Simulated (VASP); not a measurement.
# La3InN (Pm-3m) in VASP: notebook, part 2 of 2

VASP 6.6.1. Earlier steps stand in the parts before.

## (4) Single point, r2SCAN

This run uses another cell than the first one, of 22.27 Å³/atom.

File POSCAR:

```
La3InN
1.0
    4.8109055853      0.0000000000      0.0000000000
    0.0000000000      4.8109055853      0.0000000000
    0.0000000000      0.0000000000      4.8109055853
La In N
3 1 1
Direct
    0.5000000000      0.5000000000      0.0000000000
    0.0000000000      0.5000000000      0.5000000000
    0.5000000000      0.0000000000      0.5000000000
    0.0000000000      0.0000000000      0.0000000000
    0.5000000000      0.5000000000      0.5000000000
```

File INCAR.step1:

```
PREC = Accurate ; ENCUT = 520
ISMEAR = -1 ; SIGMA = 0.1
LREAL = False ; LASPH = True
NELM = 60 ; NBANDS = 34
GGA = PE ; ALGO = Normal
EDIFF = 1E-4 ; LWAVE = True
LCHARG = False
```

File INCAR.step2:

```
PREC = Accurate ; ENCUT = 520
EDIFF = 1E-6 ; ISMEAR = -1
SIGMA = 0.1 ; LREAL = False
LASPH = True ; NELM = 60
ALGO = Normal ; ISIF = 2
LWAVE = False ; LCHARG = False
METAGGA = R2SCAN ; LMIXTAU = True
NBANDS = 34 ; ISTART = 1
```

File KPOINTS:

```
regular mesh
0
Gamma
  6 6 6
```

Started as:

```sh
$ cat potpaw_PBE.64/La/POTCAR potpaw_PBE.64/In_d/POTCAR potpaw_PBE.64/N/POTCAR > POTCAR
$ cp INCAR.step1 INCAR
$ mpirun -np 1 vasp_std > vasp.out
$ cp INCAR.step2 INCAR
$ mpirun -np 1 vasp_std > vasp.out
```

Wall time 2.7 min (1 thread of Intel Xeon 6975P-C (Granite Rapids), shared host); peak memory 0.27 GiB.

Results (log left out):

```
Free energy            : -124.9909 eV
Pressure               : 19.8 GPa
Band gap on the k mesh : zero (an odd number of electrons rules out a gap without spin polarisation)
```

Levels at points of the mesh, in eV from the Fermi level:
```
           k point  band 22  band 23  band 24  band 25  band 26  band 27  band 28  band 29
(0.00, 0.00, 0.00)    -1.45    -1.03    -1.03    -1.03    -1.02    -1.02     1.13     1.13
(0.50, 0.00, 0.00)    -1.66    -1.66    -0.91    -0.91    -0.66     0.87     1.42     1.98
(0.50, 0.50, 0.00)    -1.93    -1.93    -1.28    -1.28     1.42     1.42     1.60     1.60
(0.50, 0.50, 0.50)    -4.97     0.51     0.51     0.51     1.26     1.26     1.26     1.84
```

Caveat: the cell stands under pressure; the PAW data sets were made with another functional, which shifts forces and pressure a little; spin-orbit coupling is left out, which moves the levels of the heavy elements.

## (5) Single point, r2SCAN

This run uses another cell than the first one, of 24.20 Å³/atom.

POSCAR: that of step 4 with these lines changed.

```diff
@@ -2,5 +2,5 @@
 1.0
-    4.8109055853      0.0000000000      0.0000000000
-    0.0000000000      4.8109055853      0.0000000000
-    0.0000000000      0.0000000000      4.8109055853
+    4.9458756862      0.0000000000      0.0000000000
+    0.0000000000      4.9458756862      0.0000000000
+    0.0000000000      0.0000000000      4.9458756862
 La In N
```

File INCAR.step1:

```
  ALGO = Normal
  EDIFF = 1E-4
  ENCUT = 520
  GGA = PE
  ISMEAR = -1
  LASPH = T
  LCHARG = F
  LREAL = F
  LWAVE = T
  NBANDS = 34
  NELM = 80
  PREC = Accurate
  SIGMA = 0.1
```

File INCAR.step2:

```
  ALGO = Normal
  EDIFF = 1E-7
  ENCUT = 520
  ISIF = 2
  ISMEAR = -1
  ISTART = 1
  LASPH = T
  LCHARG = F
  LMIXTAU = T
  LREAL = F
  LWAVE = F
  METAGGA = R2SCAN
  NBANDS = 34
  NELM = 80
  PREC = Accurate
  SIGMA = 0.1
```

File KPOINTS:

```
k-points
0
Gamma
  6 6 6
```

Potentials or basis: VASP PAW PBE potentials, release 64 (La, In_d, N).

Started as:

```sh
$ cat potpaw_PBE.64/La/POTCAR potpaw_PBE.64/In_d/POTCAR potpaw_PBE.64/N/POTCAR > POTCAR
$ cp INCAR.step1 INCAR
$ mpirun -np 1 vasp_std > vasp.out
$ cp INCAR.step2 INCAR
$ mpirun -np 1 vasp_std > vasp.out
```

OUTCAR:

```text
EDIFF = 1E-7
   ENCUT = 520
   ISIF = 2
   ISMEAR = -1
   ISTART = 1
   LASPH = T
   LREAL = F
   METAGGA = R2SCAN
   NELM = 80
   PREC = Accurate

 ion  position               nearest neighbor table
   1  0.500  0.500  0.000-   5 2.47   5 2.47   4 3.50   2 3.50   2 3.50   3 3.50   3 3.50   3 3.50
                             4 3.50   3 3.50   2 3.50   4 3.50   2 3.50   4 3.50
   2  0.000  0.500  0.500-   5 2.47   5 2.47   4 3.50   1 3.50   1 3.50   4 3.50   3 3.50   4 3.50
                             4 3.50   1 3.50   3 3.50   3 3.50   1 3.50   3 3.50
   3  0.500  0.000  0.500-   5 2.47   5 2.47   4 3.50   1 3.50   1 3.50   4 3.50   1 3.50   2 3.50
                             2 3.50   1 3.50   2 3.50   4 3.50   4 3.50   2 3.50
   4  0.000  0.000  0.000-   1 3.50   2 3.50   3 3.50   2 3.50   3 3.50   1 3.50   2 3.50   2 3.50
                             1 3.50   3 3.50   3 3.50   1 3.50
   5  0.500  0.500  0.500-   1 2.47   2 2.47   3 2.47   1 2.47   3 2.47   2 2.47

  LATTYP: Found a simple cubic cell.
 ALAT       =     4.9458756862

  Lattice vectors:

 A1 = (   4.9458756862,   0.0000000000,   0.0000000000)
 A2 = (   0.0000000000,   4.9458756862,   0.0000000000)
 A3 = (   0.0000000000,   0.0000000000,   4.9458756862)

Analysis of symmetry for initial positions (statically):
=====================================================================
 Subroutine PRICEL returns:
 Original cell was already a primitive cell.

 Routine SETGRP: Setting up the symmetry group for a
 simple cubic supercell.

 Subroutine GETGRP returns: Found 48 space group operations
 (whereof 48 operations were pure point group operations)
 out of a pool of 48 trial point group operations.

The static configuration has the point symmetry O_h .

Analysis of symmetry for dynamics (positions and initial velocities):
=====================================================================
 Subroutine PRICEL returns:
[... 128 lines left out ...]
   IMIX   =      4    mixing-type and parameters
     AMIX     =   0.40;   BMIX     =  1.00
     AMIX_MAG =   1.60;   BMIX_MAG =  1.00
  volume/ion in A,a.u.               =      24.20       163.29
  Fermi-wavevector in a.u.,A,eV,Ry     =   1.227501  2.319640 20.500682  1.506758
  Thomas-Fermi vector in A             =   2.362462
   LORBIT       =      0    0 simple, 1 ext, 2 COOP (PROOUT), +10 PAW based schemes
   METAGGA = R2SCAN    functional components
   LHFCALC =     F    Hartree Fock is set to
   AEXX    =    0.0000 exact exchange contribution
   IVDW    =     0    specifies the selected vdW correction
   LEPSILON=     F    determine dielectric tensor
   LRPA    =     F    only Hartree local field effects (RPA)
 non-spin polarized calculation
  energy-cutoff  :      520.00
  volume of cell :      120.98
 maximum number of plane-waves:      3289
 NGX is ok and might be reduce to    40
   NGX = 19   NGY = 19   NGZ = 19

 number of electron      51.0000003 magnetization

 Free energy of the ion-electron system (eV)
  ---------------------------------------------------
  ext. energy  EPLUGINS =         0.00000000
  ---------------------------------------------------
  free energy    TOTEN  =      -125.86858928 eV

  energy without entropy =     -125.78494142  energy(sigma->0) =     -125.82676535

 E-fermi :   9.4659     XC(G=0): -11.2525

 val. band max:        9.3260745244   @ k =   0.5000   0.1667   0.0000
 cond. band min:       9.4686574335   @ k =   0.5000   0.3333   0.3333
 fundamental gap:      0.1425829092
 Fermi energy:         9.4659096975

 k-point     1 :       0.0000    0.0000    0.0000
  band No.  band energies     occupation
      1     -24.3384      2.00000
      2     -23.8503      2.00000
      3     -23.8503      2.00000
      4      -8.4624      2.00000
      5      -8.4624      2.00000
      6      -8.4624      2.00000
[... 729 lines left out ...]
     33      11.6774      0.00000
     34      11.6774      0.00000

------------------------ aborting loop because EDIFF is reached ----------------------------------------

  FORCE on cell =-STRESS in cart. coord.  units (eV):
  Direction    XX          YY          ZZ          XY          YZ          ZX
  --------------------------------------------------------------------------------------
  -------------------------------------------------------------------------------------
  Total        7.4125735      7.4125735      7.4125735      0.0000000      0.0000000      0.0000000
  in kB       98.1634934     98.1634934     98.1634934      0.0000000      0.0000000      0.0000000
  external PRESSURE =      98.1634934 kB  Pullay stress =       0.0000000 kB

 VOLUME and BASIS-vectors are now :
 -----------------------------------------------------------------------------
  energy-cutoff  :      520.00
  volume of cell :      120.98
      direct lattice vectors                 reciprocal lattice vectors
     4.945875686  0.000000000  0.000000000     0.202188665  0.000000000  0.000000000
     0.000000000  4.945875686  0.000000000     0.000000000  0.202188665  0.000000000
     0.000000000  0.000000000  4.945875686     0.000000000  0.000000000  0.202188665

 POSITION                                       TOTAL-FORCE (eV/Angst)
 -----------------------------------------------------------------------------------
      2.47294      2.47294      0.00000         0.000000      0.000000      0.000000
      0.00000      2.47294      2.47294         0.000000      0.000000      0.000000
      2.47294      0.00000      2.47294         0.000000      0.000000      0.000000
      0.00000      0.00000      0.00000         0.000000      0.000000      0.000000
      2.47294      2.47294      2.47294         0.000000      0.000000      0.000000
 -----------------------------------------------------------------------------------
    total drift:                                0.000000     -0.000000      0.000000

  FREE ENERGIE OF THE ION-ELECTRON SYSTEM (eV)
  ---------------------------------------------------
  free  energy   TOTEN  =      -125.8685892763 eV

  energy  without entropy=     -125.7849414249  energy(sigma->0) =     -125.82676535
```

Run time: 3.6 min. Hardware: 1 thread of Intel Xeon 6975P-C (Granite Rapids), shared host; peak memory 0.32 GiB.

What came out:

```yaml
Free_energy: -125.8686 eV
Pressure: 9.8 GPa
Band_gap_on_the_k_mesh: zero (an odd number of electrons rules out a gap without spin polarisation)
```

Caveat: the cell stands under pressure; the PAW data sets were made with another functional, which shifts forces and pressure a little; spin-orbit coupling is left out, which moves the levels of the heavy elements.

## (6) Single point, r2SCAN

This run uses another cell than the first one, of 27.17 Å³/atom.

POSCAR: that of step 5 with these lines changed.

```diff
@@ -2,5 +2,5 @@
 1.0
-    4.9458756862      0.0000000000      0.0000000000
-    0.0000000000      4.9458756862      0.0000000000
-    0.0000000000      0.0000000000      4.9458756862
+    5.1409628920      0.0000000000      0.0000000000
+    0.0000000000      5.1409628920      0.0000000000
+    0.0000000000      0.0000000000      5.1409628920
 La In N
```

File INCAR.step1:

```
SYSTEM = La3InN
PREC = Accurate
ENCUT = 520
ISMEAR = -1
SIGMA = 0.1
LREAL = .False.
LASPH = .True.
NELM = 60
NBANDS = 34
GGA = PE
ALGO = Normal
EDIFF = 1E-4
LWAVE = .True.
LCHARG = .False.
```

File INCAR.step2:

```
SYSTEM = La3InN
PREC = Accurate
ENCUT = 520
EDIFF = 1E-7
ISMEAR = -1
SIGMA = 0.1
LREAL = .False.
LASPH = .True.
NELM = 60
ALGO = Normal
ISIF = 2
LWAVE = .False.
LCHARG = .False.
METAGGA = R2SCAN
LMIXTAU = .True.
NBANDS = 34
ISTART = 1
```

File KPOINTS:

```
regular mesh
0
Gamma
  6 6 6
  0 0 0
```

Potentials or basis: VASP PAW PBE potentials, release 64 (La, In_d, N).

Started as:

```sh
$ cat potpaw_PBE.64/La/POTCAR potpaw_PBE.64/In_d/POTCAR potpaw_PBE.64/N/POTCAR > POTCAR
$ cp INCAR.step1 INCAR
$ mpirun -np 1 vasp_std > vasp.out
$ cp INCAR.step2 INCAR
$ mpirun -np 1 vasp_std > vasp.out
```

Wall time 5.3 min (1 thread of Intel Xeon 6975P-C (Granite Rapids), shared host); peak memory 0.33 GiB.

The run converged. Its results:

* Free energy: -126.2827 eV
* Pressure: -0.1 GPa
* Band gap on the k mesh: zero (an odd number of electrons rules out a gap without spin polarisation)

Levels at points of the mesh, in eV from the Fermi level:
| k point | band 23 | band 24 | band 25 | band 26 | band 27 | band 28 |
| --- | --- | --- | --- | --- | --- | --- |
| (0.00, 0.00, 0.00) | -0.85 | -0.85 | -0.74 | -0.74 | -0.74 | 0.80 |
| (0.50, 0.00, 0.00) | -2.01 | -0.82 | -0.82 | -0.39 | 0.61 | 1.26 |
| (0.50, 0.50, 0.00) | -1.49 | -1.44 | -1.44 | 1.23 | 1.23 | 1.24 |
| (0.50, 0.50, 0.50) | 0.05 | 0.05 | 0.05 | 0.92 | 0.92 | 0.92 |

Caveat: the PAW data sets were made with another functional, which shifts forces and pressure a little; spin-orbit coupling is left out, which moves the levels of the heavy elements.

## (7) The runs side by side

```csv
cell,gap on the mesh (eV),pressure (GPa)
"a = 4.623 Å, 5 atoms",none,39.8
"a = 4.707 Å, 5 atoms",none,29.8
"a = 4.811 Å, 5 atoms",none,19.8
"a = 4.946 Å, 5 atoms",none,9.8
"a = 5.141 Å, 5 atoms",none,-0.1
```

Alike in all rows: task single point; level r2SCAN; potentials or basis VASP PAW PBE potentials, release 64 (La, In_d, N); no spin polarisation; k mesh 6 × 6 × 6; cutoff (eV) 520; smearing fermi-dirac 0.1 eV.

Caveats: the PAW data sets were made with another functional, which shifts forces and pressure a little; spin-orbit coupling is left out, which moves the levels of the heavy elements; the cell stands under pressure (at least some runs).

Total energies depend on the potentials used, so only differences within one code and one set of settings carry meaning.

The gap in the log of VASP goes by the Fermi energy; the results here count the filled bands.